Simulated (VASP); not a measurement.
# YAu (P4/mmm) in VASP: notebook, part 3 of 3

VASP 6.6.1.

## 5. Single point, PBEsol (strain +0.050 along x and y, +0.025 along z)

INCAR

```
SYSTEM = YAu
  PREC = Accurate
  ENCUT = 520
  EDIFF = 1E-6
  ISMEAR = 0
  SIGMA = 0.15
  LREAL = .False.
  LASPH = .True.
  NELM = 100
  ALGO = Fast
  ISIF = 2
  LWAVE = .False.
  LCHARG = .False.
  GGA = PS
  NBANDS = 18
```

KPOINTS

```
Automatic mesh
0
Gamma
  14 14 14
  0 0 0
```

POSCAR

```
YAu
1.0
    3.7369500000      0.0000000000      0.0000000000
    0.0000000000      3.7369500000      0.0000000000
    0.0000000000      0.0000000000      3.6479750000
Y Au
1 1
Direct
    0.5000000000      0.5000000000      0.5000000000
    0.0000000000      0.0000000000      0.0000000000
```

Potentials or basis: VASP PAW PBE potentials, release 64 (Y_sv, Au).

Run with:

```sh
> cat potpaw_PBE.64/Y_sv/POTCAR potpaw_PBE.64/Au/POTCAR > POTCAR
> mpirun -np 1 vasp_std > vasp.out
```

OUTCAR:

```text
SYSTEM = YAu
   PREC = Accurate
   ENCUT = 520
   EDIFF = 1E-6
   ISMEAR = 0
   LREAL = .False.
   LASPH = .True.
   NELM = 100
   ISIF = 2
   GGA = PS

 ion  position               nearest neighbor table
   1  0.500  0.500  0.500-   2 3.21   2 3.21   2 3.21   2 3.21   2 3.21   2 3.21   2 3.21   2 3.21

   2  0.000  0.000  0.000-   1 3.21   1 3.21   1 3.21   1 3.21   1 3.21   1 3.21   1 3.21   1 3.21

  LATTYP: Found a simple tetragonal cell.
 ALAT       =     3.7369500000
 C/A-ratio  =     0.9761904762

  Lattice vectors:

 A1 = (   3.7369500000,   0.0000000000,   0.0000000000)
 A2 = (   0.0000000000,   3.7369500000,   0.0000000000)
 A3 = (   0.0000000000,   0.0000000000,   3.6479750000)

Analysis of symmetry for initial positions (statically):
=====================================================================
 Subroutine PRICEL returns:
 Original cell was already a primitive cell.

 Routine SETGRP: Setting up the symmetry group for a
 simple tetragonal supercell.

 Subroutine GETGRP returns: Found 16 space group operations
 (whereof 16 operations were pure point group operations)
 out of a pool of 16 trial point group operations.

The static configuration has the point symmetry D_4h.

Analysis of symmetry for dynamics (positions and initial velocities):
=====================================================================
 Subroutine PRICEL returns:
 Original cell was already a primitive cell.

 Routine SETGRP: Setting up the symmetry group for a
 simple tetragonal supercell.

 Subroutine GETGRP returns: Found 16 space group operations
 (whereof 16 operations were pure point group operations)
 out of a pool of 16 trial point group operations.

The dynamic configuration has the point symmetry D_4h.

 Subroutine INISYM returns: Found 16 space group operations
 (whereof 16 operations are pure point group operations),
 and found     1 'primitive' translations

----------------------------------------------------------------------------------------

                                     Primitive cell

  volume of cell :      50.9432

  direct lattice vectors                    reciprocal lattice vectors
     3.736950000  0.000000000  0.000000000     0.267597907  0.000000000  0.000000000
     0.000000000  3.736950000  0.000000000     0.000000000  0.267597907  0.000000000
     0.000000000  0.000000000  3.647975000     0.000000000  0.000000000  0.274124686

  length of vectors
     3.736950000  3.736950000  3.647975000     0.267597907  0.267597907  0.274124686

  position of ions in fractional coordinates (direct lattice)
     0.500000000  0.500000000  0.500000000
     0.000000000  0.000000000  0.000000000

  ion indices of the primitive-cell ions
   primitive index   ion index
                 1           1
                 2           2

----------------------------------------------------------------------------------------

 KPOINTS: Automatic mesh

Automatic generation of k-mesh.
 Grid dimensions read from file:
 generate k-points for:   14   14   14

 Generating k-lattice:

  Cartesian coordinates                     Fractional coordinates (reciprocal lattice)
     0.019114136  0.000000000  0.000000000     0.071428571  0.000000000  0.000000000
     0.000000000  0.019114136  0.000000000     0.000000000  0.071428571  0.000000000
     0.000000000  0.000000000  0.019580335     0.000000000  0.000000000  0.071428571

  Length of vectors
     0.019114136  0.019114136  0.019580335

  Shift w.r.t. Gamma in fractional coordinates (k-lattice)
     0.000000000  0.000000000  0.000000000

 Subroutine IBZKPT returns following result:
 ===========================================

 Found    288 irreducible k-points:

 Following reciprocal coordinates:
            Coordinates               Weight
  0.000000  0.000000  0.000000      1.000000
  0.071429  0.000000  0.000000      4.000000
  0.142857  0.000000  0.000000      4.000000
  0.214286  0.000000  0.000000      4.000000
  0.285714  0.000000  0.000000      4.000000
  0.357143  0.000000  0.000000      4.000000
[... 16 lines left out ...]
  0.285714  0.214286  0.000000      8.000000
  0.357143  0.214286  0.000000      8.000000
 [... further k-points ...]
   k-points           NKPTS =    288   k-points in BZ     NKDIM =    288   number of bands    NBANDS=     18
   number of dos      NEDOS =    301   number of ions     NIONS =      2
   total plane-waves  NPLWV =  21952
   dimension x,y,z NGX =    28 NGY =   28 NGZ =   28
   dimension x,y,z NGXF=    56 NGYF=   56 NGZF=   56
   ions per type =               1   1
   NGX,Y,Z   is equivalent  to a cutoff of  12.46, 12.46, 12.76 a.u.
   NGXF,Y,Z  is equivalent  to a cutoff of  24.91, 24.91, 25.52 a.u.
 SYSTEM =  YAu
   PREC   = accura    normal or accurate (medium, high low for compatibility)
   ISTART =      0    job   : 0-new  1-cont  2-samecut
   ICHARG =      2    charge: 1-file 2-atom 10-const
   ISPIN  =      1    spin polarized calculation?
   LNONCOLLINEAR =      F non collinear calculations
   LSORBIT =      F    spin-orbit coupling
   LASPH  =      T    aspherical Exc in radial PAW
   ENCUT  =  520.0 eV  38.22 Ry    6.18 a.u.   6.95  6.95  6.78*2*pi/ulx,y,z
   NELM   =    100;   NELMIN=  2; NELMDL= -5     # of ELM steps
   EDIFF  = 0.1E-05   stopping-criterion for ELM
   LREAL  =      F    real-space projection
   EDIFFG = 0.1E-04   stopping-criterion for IOM
   NSW    =      0    number of steps for IOM
   IBRION =     -1    ionic relax: 0-MD 1-quasi-New 2-CG
   NFREE  =      0    steps in history (QN), initial steepest desc. (CG)
   ISIF   =      2    stress and relaxation
   ISYM   =      2    0-nonsym 1-usesym 2-fastsym
   POTIM  = 0.5000    time-step for ionic-motion
   TEBEG  =    0.0;   TEEND  =   0.0 temperature during run
   PSTRESS=    0.0 pullay stress
   NELECT =      22.0000    total number of electrons
   NUPDOWN=      -1.0000    fix difference up-down
   EMIN   =  10.00;   EMAX   =-10.00  energy-range for DOS
   EFERMI =   0.00;   METHOD = LEGACY
   ISMEAR =     0;   SIGMA  =   0.15  broadening in eV -4-tet -1-fermi 0-gaus
   EFERMI_NEDOS =   21; number of points for ismear=-14 and -15
   IALGO  =     68    algorithm
   IMIX   =      4    mixing-type and parameters
     AMIX     =   0.40;   BMIX     =  1.00
     AMIX_MAG =   1.60;   BMIX_MAG =  1.00
  volume/ion in A,a.u.               =      25.47       171.89
  Fermi-wavevector in a.u.,A,eV,Ry     =   1.237429  2.338402 20.833652  1.531230
  Thomas-Fermi vector in A             =   2.371996
   LORBIT       =      0    0 simple, 1 ext, 2 COOP (PROOUT), +10 PAW based schemes
   GGA     = PS    functional components
   LHFCALC =     F    Hartree Fock is set to
   AEXX    =    0.0000 exact exchange contribution
   IVDW    =     0    specifies the selected vdW correction
   LEPSILON=     F    determine dielectric tensor
   LRPA    =     F    only Hartree local field effects (RPA)
 non-spin polarized calculation
 RMM-DIIS sequential band-by-band and
 Gauss-broadening in eV      SIGMA  =   0.15
  energy-cutoff  :      520.00
  volume of cell :       50.94
 maximum number of plane-waves:      1394
 NGX is ok and might be reduce to    28
   NGX = 13   NGY = 13   NGZ = 13

 number of electron      22.0000002 magnetization

 Free energy of the ion-electron system (eV)
  ---------------------------------------------------
  ext. energy  EPLUGINS =         0.00000000
  ---------------------------------------------------
  free energy    TOTEN  =       -12.28136362 eV

  energy without entropy =      -12.26874226  energy(sigma->0) =      -12.27505294

 E-fermi :   5.0983     XC(G=0): -10.6227

 val. band max:        5.0961690635   @ k =   0.2857   0.2143   0.1429
 cond. band min:       5.1076794561   @ k =   0.2857   0.2857   0.3571
 fundamental gap:      0.0115103926
 Fermi energy:         5.0982619708

 k-point     1 :       0.0000    0.0000    0.0000
  band No.  band energies     occupation
      1     -38.1592      2.00000
      2     -18.0296      2.00000
      3     -18.0296      2.00000
      4     -18.0082      2.00000
      5      -1.8843      2.00000
      6       0.0685      2.00000
[... 10 lines left out ...]
     17      10.1572      0.00000
     18      10.6660      0.00000
[... 463 lines left out ...]
 k-point    24 :       0.3571    0.2143    0.0000
  band No.  band energies     occupation
      1     -38.1437      2.00000
      2     -18.1938      2.00000
      3     -18.0959      2.00000
      4     -17.9891      2.00000
      5      -0.2101      2.00000
      6       0.4087      2.00000
[... 10 lines left out ...]
     17      11.7246      0.00000
     18      14.6457      0.00000

 [... further k-points ...]

------------------------ aborting loop because EDIFF is reached ----------------------------------------

  FORCE on cell =-STRESS in cart. coord.  units (eV):
  Direction    XX          YY          ZZ          XY          YZ          ZX
  --------------------------------------------------------------------------------------
  -------------------------------------------------------------------------------------
  Total       -3.1386047     -3.1386047     -2.7059341      0.0000000      0.0000000     -0.0000000
  in kB      -98.7099129    -98.7099129    -85.1023131      0.0000000      0.0000000     -0.0000000
  external PRESSURE =     -94.1740463 kB  Pullay stress =       0.0000000 kB

 VOLUME and BASIS-vectors are now :
 -----------------------------------------------------------------------------
  energy-cutoff  :      520.00
  volume of cell :       50.94
      direct lattice vectors                 reciprocal lattice vectors
     3.736950000  0.000000000  0.000000000     0.267597907  0.000000000  0.000000000
     0.000000000  3.736950000  0.000000000     0.000000000  0.267597907  0.000000000
     0.000000000  0.000000000  3.647975000     0.000000000  0.000000000  0.274124686

 POSITION                                       TOTAL-FORCE (eV/Angst)
 -----------------------------------------------------------------------------------
      1.86848      1.86848      1.82399         0.000000      0.000000      0.000000
      0.00000      0.00000      0.00000         0.000000      0.000000      0.000000
 -----------------------------------------------------------------------------------
    total drift:                                0.000000      0.000000      0.000000

  FREE ENERGIE OF THE ION-ELECTRON SYSTEM (eV)
  ---------------------------------------------------
  free  energy   TOTEN  =       -12.2813636173 eV

  energy  without entropy=      -12.2687422612  energy(sigma->0) =      -12.27505294
```

stdout:

```text
POSCAR found type information on POSCAR Y Au
 POSCAR found :  2 types and       2 ions
 scaLAPACK will be used
 -----------------------------------------------------------------------------
|                                                                             |
|                                                                             |
|     You enforced a specific xc type in the INCAR file but a different       |
|     I HOPE YOU KNOW WHAT YOU ARE DOING!                                     |
|                                                                             |
 -----------------------------------------------------------------------------

 LDA part: xc-table for (Slater+PW92), standard interpolation
 POSCAR, INCAR and KPOINTS ok, starting setup
 FFT: planning ... GRIDC
 FFT: planning ... GRID_SOFT
 FFT: planning ... GRID
 WAVECAR not read
 entering main loop
WARNING in EDDRMM: call to ZHEGV failed, returncode =   6  3     17
WARNING in EDDRMM: call to ZHEGV failed, returncode =   8  4      9
WARNING in EDDRMM: call to ZHEGV failed, returncode =   8  4     11
WARNING in EDDRMM: call to ZHEGV failed, returncode =   8  4      6
WARNING in EDDRMM: call to ZHEGV failed, returncode =   6  3     11
WARNING in EDDRMM: call to ZHEGV failed, returncode =   6  3      6
WARNING in EDDRMM: call to ZHEGV failed, returncode =   6  3     16
WARNING in EDDRMM: call to ZHEGV failed, returncode =   6  3     16
WARNING in EDDRMM: call to ZHEGV failed, returncode =   6  3     11
```

Wall time 7.8 min (1 thread of Oxide Virtual Turin-like, shared host); peak memory 0.38 GiB.

Results:

```yaml
Free_energy: -12.2814 eV
Pressure: -9.4 GPa
Band_gap_on_the_k_mesh: zero (bands 11 and 12 overlap by 2.14 eV)
```

Levels at points of the mesh, in eV from the Fermi level:
| k point | band 7 | band 8 | band 9 | band 10 | band 11 | band 12 | band 13 | band 14 | band 15 | band 16 |
| --- | --- | --- | --- | --- | --- | --- | --- | --- | --- | --- |
| (0.00, 0.00, 0.00) | -5.03 | -4.11 | -4.04 | -4.04 | 0.76 | 0.89 | 3.91 | 3.97 | 3.97 | 5.06 |
| (0.50, 0.00, 0.00) | -4.23 | -4.18 | -3.92 | -3.10 | -2.94 | 0.13 | 1.28 | 1.54 | 3.59 | 4.65 |
| (0.50, 0.50, 0.00) | -4.44 | -4.44 | -3.53 | -2.73 | 0.09 | 0.09 | 1.05 | 3.36 | 3.36 | 4.58 |
| (0.00, 0.00, 0.50) | -4.24 | -4.24 | -3.96 | -3.00 | -2.75 | 0.23 | 1.26 | 1.26 | 3.49 | 5.03 |
| (0.50, 0.00, 0.50) | -4.53 | -4.52 | -3.48 | -2.57 | 0.18 | 0.23 | 1.29 | 3.20 | 3.32 | 4.72 |
| (0.50, 0.50, 0.50) | -4.58 | -3.50 | -3.44 | -1.42 | -1.42 | -1.35 | -0.22 | 4.72 | 4.86 | 6.09 |

Caveat: the cell differs from its parent crystal (strain +0.050 along x and y, +0.025 along z); the cell stands under tension; the PAW data sets were made with another functional, which shifts forces and pressure a little; spin-orbit coupling is left out, which moves the levels of the heavy elements.

## 6. Overview

| cell | further INCAR settings | gap on the mesh (eV) | pressure (GPa) |
| --- | --- | --- | --- |
| a = 3.648, b = 3.648, c = 3.559 Å, 2 atoms | ALGO = Fast; EDIFF = 1e-06; NBANDS = 18 | none | -5.0 |
| a = 3.737, b = 3.737, c = 3.559 Å, 2 atoms | ALGO = Fast; EDIFF = 1e-07; NBANDS = 18 | none | -8.1 |
| a = 3.648, b = 3.648, c = 3.737 Å, 2 atoms | ALGO = Fast; EDIFF = 1e-06; NBANDS = 18 | none | -8.1 |
| a = 3.737, b = 3.737, c = 3.648 Å, 2 atoms | ALGO = Fast; EDIFF = 1e-06; NBANDS = 18 | none | -9.4 |

Alike in all rows: task single point; level PBEsol; potentials or basis VASP PAW PBE potentials, release 64 (Y_sv, Au); no spin polarisation; k mesh 14 × 14 × 14; cutoff (eV) 520; smearing gaussian 0.15 eV.

Caveats: the cell stands under tension; the PAW data sets were made with another functional, which shifts forces and pressure a little; spin-orbit coupling is left out, which moves the levels of the heavy elements.

Absolute energies hang on the potentials; compare differences alone.

The gap in the log of VASP goes by the Fermi energy; the results here count the filled bands.